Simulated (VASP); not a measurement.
# HfV2 (Fd-3m) in VASP: a series of runs

Runs on HfV2. Level: PBEsol. Tasks: single point.

Everything below comes from runs of VASP 6.6.1. Logs are shortened: lines on timing, memory, paths and dates and some standing lists are left out, and cuts for length are marked.

## (1) The cell of the first run

It takes space group Fd-3m (No. 227, cubic). Conventional cell: a = 7.359 Å, b = 7.359 Å, c = 7.359 Å, α = 90.00°, β = 90.00°, γ = 90.00°. Within 4.0 Å of Hf (site symmetry -43m) lie 12 V at 3.05 Å and 4 Hf at 3.19 Å. Within 3.4 Å of V (site symmetry -3m) lie 6 V at 2.60 Å and 6 Hf at 3.05 Å.

## (2) Single point, PBEsol (16.61 Å³/atom)

File INCAR:

```
SYSTEM = HfV2
PREC = Accurate
ENCUT = 500
EDIFF = 1E-6
ISMEAR = 0
SIGMA = 0.1
LREAL = .FALSE.
LASPH = .TRUE.
NELM = 120
ALGO = Normal
ISIF = 2
LWAVE = .FALSE.
LCHARG = .TRUE.
GGA = PS
LELF = .TRUE.
LVHAR = .TRUE.
NBANDS = 45
GGA_COMPAT = .FALSE.
```

File KPOINTS:

```
regular mesh
0
G
  8 8 8
  0 0 0
```

File POSCAR:

```
HfV2
1.0
    0.0000000000      3.6797185072      3.6797185072
    3.6797185072      0.0000000000      3.6797185072
    3.6797185072      3.6797185072      0.0000000000
Hf V
2 4
Direct
    0.0000000000      0.0000000000      0.0000000000
    0.2500000000      0.2500000000      0.2500000000
    0.6250000000      0.6250000000      0.6250000000
    0.1250000000      0.6250000000      0.6250000000
    0.6250000000      0.6250000000      0.1250000000
    0.6250000000      0.1250000000      0.6250000000
```

Potentials or basis: VASP PAW PBE potentials, release 64 (Hf_pv, V_sv).

Launch:

```sh
> cat potpaw_PBE.64/Hf_pv/POTCAR potpaw_PBE.64/V_sv/POTCAR > POTCAR
> mpirun -np 1 vasp_std > vasp.out
```

OUTCAR:

```text
SYSTEM = HfV2
   PREC = Accurate
   ENCUT = 500
   EDIFF = 1E-6
   ISMEAR = 0
   LREAL = .FALSE.
   LASPH = .TRUE.
   NELM = 120
   ISIF = 2
   GGA = PS

 ion  position               nearest neighbor table
   1  0.000  0.000  0.000-   3 3.05   5 3.05   3 3.05   5 3.05   4 3.05   6 3.05   4 3.05   6 3.05
                             6 3.05   3 3.05   5 3.05   4 3.05   2 3.19   2 3.19   2 3.19   2 3.19
   2  0.250  0.250  0.250-   4 3.05   6 3.05   4 3.05   6 3.05   3 3.05   5 3.05   3 3.05   5 3.05
                             3 3.05   5 3.05   4 3.05   6 3.05   1 3.19   1 3.19   1 3.19   1 3.19
   3  0.625  0.625  0.625-   4 2.60   5 2.60   6 2.60   5 2.60   6 2.60   4 2.60   1 3.05   2 3.05
                             1 3.05   2 3.05   1 3.05   2 3.05
   4  0.125  0.625  0.625-   3 2.60   5 2.60   6 2.60   3 2.60   5 2.60   6 2.60   2 3.05   2 3.05
                             1 3.05   1 3.05   2 3.05   1 3.05
   5  0.625  0.625  0.125-   3 2.60   3 2.60   4 2.60   6 2.60   6 2.60   4 2.60   1 3.05   2 3.05
                             1 3.05   2 3.05   1 3.05   2 3.05
   6  0.625  0.125  0.625-   3 2.60   5 2.60   3 2.60   4 2.60   5 2.60   4 2.60   2 3.05   2 3.05
                             1 3.05   1 3.05   1 3.05   2 3.05

  LATTYP: Found a face centered cubic cell.
 ALAT       =     7.3594370144

  Lattice vectors:

 A1 = (   0.0000000000,   3.6797185072,   3.6797185072)
 A2 = (   3.6797185072,   0.0000000000,   3.6797185072)
 A3 = (   3.6797185072,   3.6797185072,   0.0000000000)

Analysis of symmetry for initial positions (statically):
=====================================================================
 Subroutine PRICEL returns:
 Original cell was already a primitive cell.

 Routine SETGRP: Setting up the symmetry group for a
 face centered cubic supercell.

 Subroutine GETGRP returns: Found 48 space group operations
 (whereof 24 operations were pure point group operations)
 out of a pool of 48 trial point group operations.

The static configuration has the point symmetry T_d .
 The point group associated with its full space group is O_h .

Analysis of symmetry for dynamics (positions and initial velocities):
=====================================================================
 Subroutine PRICEL returns:
 Original cell was already a primitive cell.

 Routine SETGRP: Setting up the symmetry group for a
 face centered cubic supercell.

 Subroutine GETGRP returns: Found 48 space group operations
 (whereof 24 operations were pure point group operations)
 out of a pool of 48 trial point group operations.

The dynamic configuration has the point symmetry T_d .
 The point group associated with its full space group is O_h .

 Subroutine INISYM returns: Found 48 space group operations
 (whereof 24 operations are pure point group operations),
[... 113 lines left out ...]
   TEBEG  =    0.0;   TEEND  =   0.0 temperature during run
   PSTRESS=    0.0 pullay stress
   NELECT =      72.0000    total number of electrons
   NUPDOWN=      -1.0000    fix difference up-down
   EMIN   =  10.00;   EMAX   =-10.00  energy-range for DOS
   EFERMI =   0.00;   METHOD = LEGACY
   ISMEAR =     0;   SIGMA  =   0.10  broadening in eV -4-tet -1-fermi 0-gaus
   EFERMI_NEDOS =   21; number of points for ismear=-14 and -15
   IALGO  =     38    algorithm
   IMIX   =      4    mixing-type and parameters
     AMIX     =   0.40;   BMIX     =  1.00
     AMIX_MAG =   1.60;   BMIX_MAG =  1.00
  volume/ion in A,a.u.               =      16.61       112.08
  Fermi-wavevector in a.u.,A,eV,Ry     =   1.469020  2.776045 29.361645  2.158020
  Thomas-Fermi vector in A             =   2.584448
   LORBIT       =      0    0 simple, 1 ext, 2 COOP (PROOUT), +10 PAW based schemes
   GGA     = PS    functional components
   LHFCALC =     F    Hartree Fock is set to
   AEXX    =    0.0000 exact exchange contribution
   IVDW    =     0    specifies the selected vdW correction
   LEPSILON=     F    determine dielectric tensor
   LRPA    =     F    only Hartree local field effects (RPA)
 non-spin polarized calculation
 Gauss-broadening in eV      SIGMA  =   0.10
  energy-cutoff  :      500.00
  volume of cell :       99.65
 maximum number of plane-waves:      2637
 NGX is ok and might be reduce to    40
   NGX = 19   NGY = 19   NGZ = 19

 number of electron      71.9999967 magnetization

 Free energy of the ion-electron system (eV)
  ---------------------------------------------------
  ext. energy  EPLUGINS =         0.00000000
  ---------------------------------------------------
  free energy    TOTEN  =       -59.24263148 eV

  energy without entropy =      -59.16389225  energy(sigma->0) =      -59.20326187

 E-fermi :   6.8890     XC(G=0): -12.2555

 val. band max:        6.8839347281   @ k =  -0.3750   0.2500   0.1250
 cond. band min:       6.8944907319   @ k =   0.3750   0.2500   0.0000
 fundamental gap:      0.0105560039
 Fermi energy:         6.8889983657

 k-point     1 :       0.0000    0.0000    0.0000
  band No.  band energies     occupation
      1     -56.3510      2.00000
      2     -56.1837      2.00000
      3     -56.1837      2.00000
      4     -56.1837      2.00000
      5     -30.8313      2.00000
      6     -30.4544      2.00000
[... 1141 lines left out ...]
     44       9.4058      0.00000
     45       9.5717      0.00000

 [... further k-points ...]

------------------------ aborting loop because EDIFF is reached ----------------------------------------

  FORCE on cell =-STRESS in cart. coord.  units (eV):
  Direction    XX          YY          ZZ          XY          YZ          ZX
  --------------------------------------------------------------------------------------
  -------------------------------------------------------------------------------------
  Total       -5.1655568     -5.1655568     -5.1655568      0.0000000      0.0000000      0.0000000
  in kB      -83.0527341    -83.0527341    -83.0527341      0.0000000      0.0000000      0.0000000
  external PRESSURE =     -83.0527341 kB  Pullay stress =       0.0000000 kB

 VOLUME and BASIS-vectors are now :
 -----------------------------------------------------------------------------
  energy-cutoff  :      500.00
  volume of cell :       99.65
      direct lattice vectors                 reciprocal lattice vectors
     0.000000000  3.679718507  3.679718507    -0.135879959  0.135879959  0.135879959
     3.679718507  0.000000000  3.679718507     0.135879959 -0.135879959  0.135879959
     3.679718507  3.679718507  0.000000000     0.135879959  0.135879959 -0.135879959

 POSITION                                       TOTAL-FORCE (eV/Angst)
 -----------------------------------------------------------------------------------
      0.00000      0.00000      0.00000        -0.000000      0.000000     -0.000000
      1.83986      1.83986      1.83986         0.000000      0.000000      0.000000
      4.59965      4.59965      4.59965         0.000000     -0.000000      0.000000
      4.59965      2.75979      2.75979         0.000000     -0.000000      0.000000
      2.75979      2.75979      4.59965         0.000000     -0.000000      0.000000
      2.75979      4.59965      2.75979         0.000000     -0.000000      0.000000
 -----------------------------------------------------------------------------------
    total drift:                                0.000000      0.000000      0.000000

  FREE ENERGIE OF THE ION-ELECTRON SYSTEM (eV)
  ---------------------------------------------------
  free  energy   TOTEN  =       -59.2426314817 eV

  energy  without entropy=      -59.1638922501  energy(sigma->0) =      -59.20326187
```

OSZICAR:

```text
N       E                     dE             d eps       ncg     rms          rms(c)
DAV:   1     0.912676166236E+03    0.91268E+03   -0.41356E+04  2682   0.169E+03
DAV:   2    -0.116190995782E+02   -0.92430E+03   -0.90899E+03  2610   0.560E+02
DAV:   3    -0.644085141191E+02   -0.52789E+02   -0.51001E+02  3587   0.130E+02
DAV:   4    -0.663376579764E+02   -0.19291E+01   -0.18903E+01  3188   0.211E+01
DAV:   5    -0.663810785653E+02   -0.43421E-01   -0.43318E-01  3248   0.332E+00    0.100E+02
DAV:   6    -0.672871426656E+02   -0.90606E+00   -0.14064E+02  3488   0.515E+01    0.170E+01
DAV:   7    -0.629202112789E+02    0.43669E+01   -0.10013E+02  3467   0.403E+01    0.560E+01
DAV:   8    -0.593245506596E+02    0.35957E+01   -0.35462E+01  3369   0.217E+01    0.448E+00
DAV:   9    -0.592568894389E+02    0.67661E-01   -0.15268E+00  3270   0.424E+00    0.351E+00
DAV:  10    -0.592460982520E+02    0.10791E-01   -0.80196E-02  3155   0.125E+00    0.858E-01
DAV:  11    -0.592436083102E+02    0.24899E-02   -0.30052E-02  3439   0.476E-01    0.117E+00
DAV:  12    -0.592427717702E+02    0.83654E-03   -0.19300E-03  3172   0.221E-01    0.237E-01
DAV:  13    -0.592426612206E+02    0.11055E-03   -0.16168E-03  3423   0.109E-01    0.135E-01
DAV:  14    -0.592426324663E+02    0.28754E-04   -0.24856E-04  3487   0.564E-02    0.169E-02
DAV:  15    -0.592426314817E+02    0.98460E-06   -0.74939E-06  2788   0.127E-02
   1 F= -.59242631E+02 E0= -.59203262E+02  d E =-.787392E-01
```

stdout:

```text
POSCAR found type information on POSCAR HfV
 POSCAR found :  2 types and       6 ions
 scaLAPACK will be used
 -----------------------------------------------------------------------------
|                                                                             |
|                                                                             |
|     You enforced a specific xc type in the INCAR file but a different       |
|     I HOPE YOU KNOW WHAT YOU ARE DOING!                                     |
|                                                                             |
 -----------------------------------------------------------------------------

 LDA part: xc-table for (Slater+PW92), standard interpolation
 POSCAR, INCAR and KPOINTS ok, starting setup
 FFT: planning ... GRIDC
 FFT: planning ... GRID_SOFT
 FFT: planning ... GRID
 WAVECAR not read
 entering main loop
```

Wall time 2.5 min (1 thread of AMD EPYC 7R13 (Zen 3), shared host); peak memory 0.26 GiB.

What came out:

* Free energy: -59.2426 eV
* Pressure: -8.3 GPa
* Band gap on the k mesh: zero (bands 36 and 37 overlap by 0.63 eV)

Levels at points of the mesh, in eV from the Fermi level:
| k point | band 32 | band 33 | band 34 | band 35 | band 36 | band 37 | band 38 | band 39 | band 40 | band 41 |
| --- | --- | --- | --- | --- | --- | --- | --- | --- | --- | --- |
| (0.00, 0.00, 0.00) | -0.58 | -0.28 | -0.28 | 0.44 | 0.44 | 0.44 | 1.65 | 1.65 | 1.65 | 2.00 |
| (0.50, 0.00, 0.00) | -0.42 | -0.25 | -0.23 | -0.23 | -0.01 | 0.03 | 0.03 | 2.01 | 2.01 | 2.07 |
| (0.50, 0.50, 0.00) | -0.84 | -0.36 | -0.36 | -0.31 | -0.31 | -0.03 | -0.03 | 0.63 | 0.63 | 2.01 |

Caveat: the cell stands under tension; the PAW data sets were made with another functional, which shifts forces and pressure a little; spin-orbit coupling is left out, which moves the levels of the heavy elements.

## (3) Single point, PBEsol (17.23 Å³/atom)

This run uses another cell than the first one, of 17.23 Å³/atom.

File INCAR:

```
PREC = Accurate
ENCUT = 500
EDIFF = 1E-6
ISMEAR = 0
SIGMA = 0.1
LREAL = False
LASPH = True
NELM = 120
ALGO = Normal
ISIF = 2
LWAVE = False
LCHARG = False
GGA = PS
NBANDS = 45
GGA_COMPAT = False
```

File KPOINTS:

```
Automatic mesh
0
Gamma
  8 8 8
```

POSCAR: that of step 2 with these lines changed.

```diff
@@ -2,5 +2,5 @@
 1.0
-    0.0000000000      3.6797185072      3.6797185072
-    3.6797185072      0.0000000000      3.6797185072
-    3.6797185072      3.6797185072      0.0000000000
+    0.0000000000      3.7254339706      3.7254339706
+    3.7254339706      0.0000000000      3.7254339706
+    3.7254339706      3.7254339706      0.0000000000
 Hf V
```

Potentials or basis: VASP PAW PBE potentials, release 64 (Hf_pv, V_sv).

Launch:

```sh
> cat potpaw_PBE.64/Hf_pv/POTCAR potpaw_PBE.64/V_sv/POTCAR > POTCAR
> mpirun -np 1 vasp_std > vasp.out
```

Wall time 2.7 min (1 thread of AMD EPYC 7R13 (Zen 3), shared host); peak memory 0.26 GiB.

The run converged. Its results:

- Free energy: -58.9989 eV
- Pressure: -12.5 GPa
- Band gap on the k mesh: zero (bands 36 and 37 overlap by 0.56 eV)

Levels at points of the mesh, in eV from the Fermi level:
| k point | band 34 | band 35 | band 36 | band 37 | band 38 | band 39 |
| --- | --- | --- | --- | --- | --- | --- |
| (0.00, 0.00, 0.00) | -0.25 | 0.40 | 0.40 | 0.40 | 1.60 | 1.60 |
| (0.50, 0.00, 0.00) | -0.19 | -0.19 | -0.05 | 0.01 | 0.01 | 1.95 |
| (0.50, 0.50, 0.00) | -0.33 | -0.26 | -0.26 | -0.02 | -0.02 | 0.62 |

Caveat: the cell stands under tension; the PAW data sets were made with another functional, which shifts forces and pressure a little; spin-orbit coupling is left out, which moves the levels of the heavy elements.
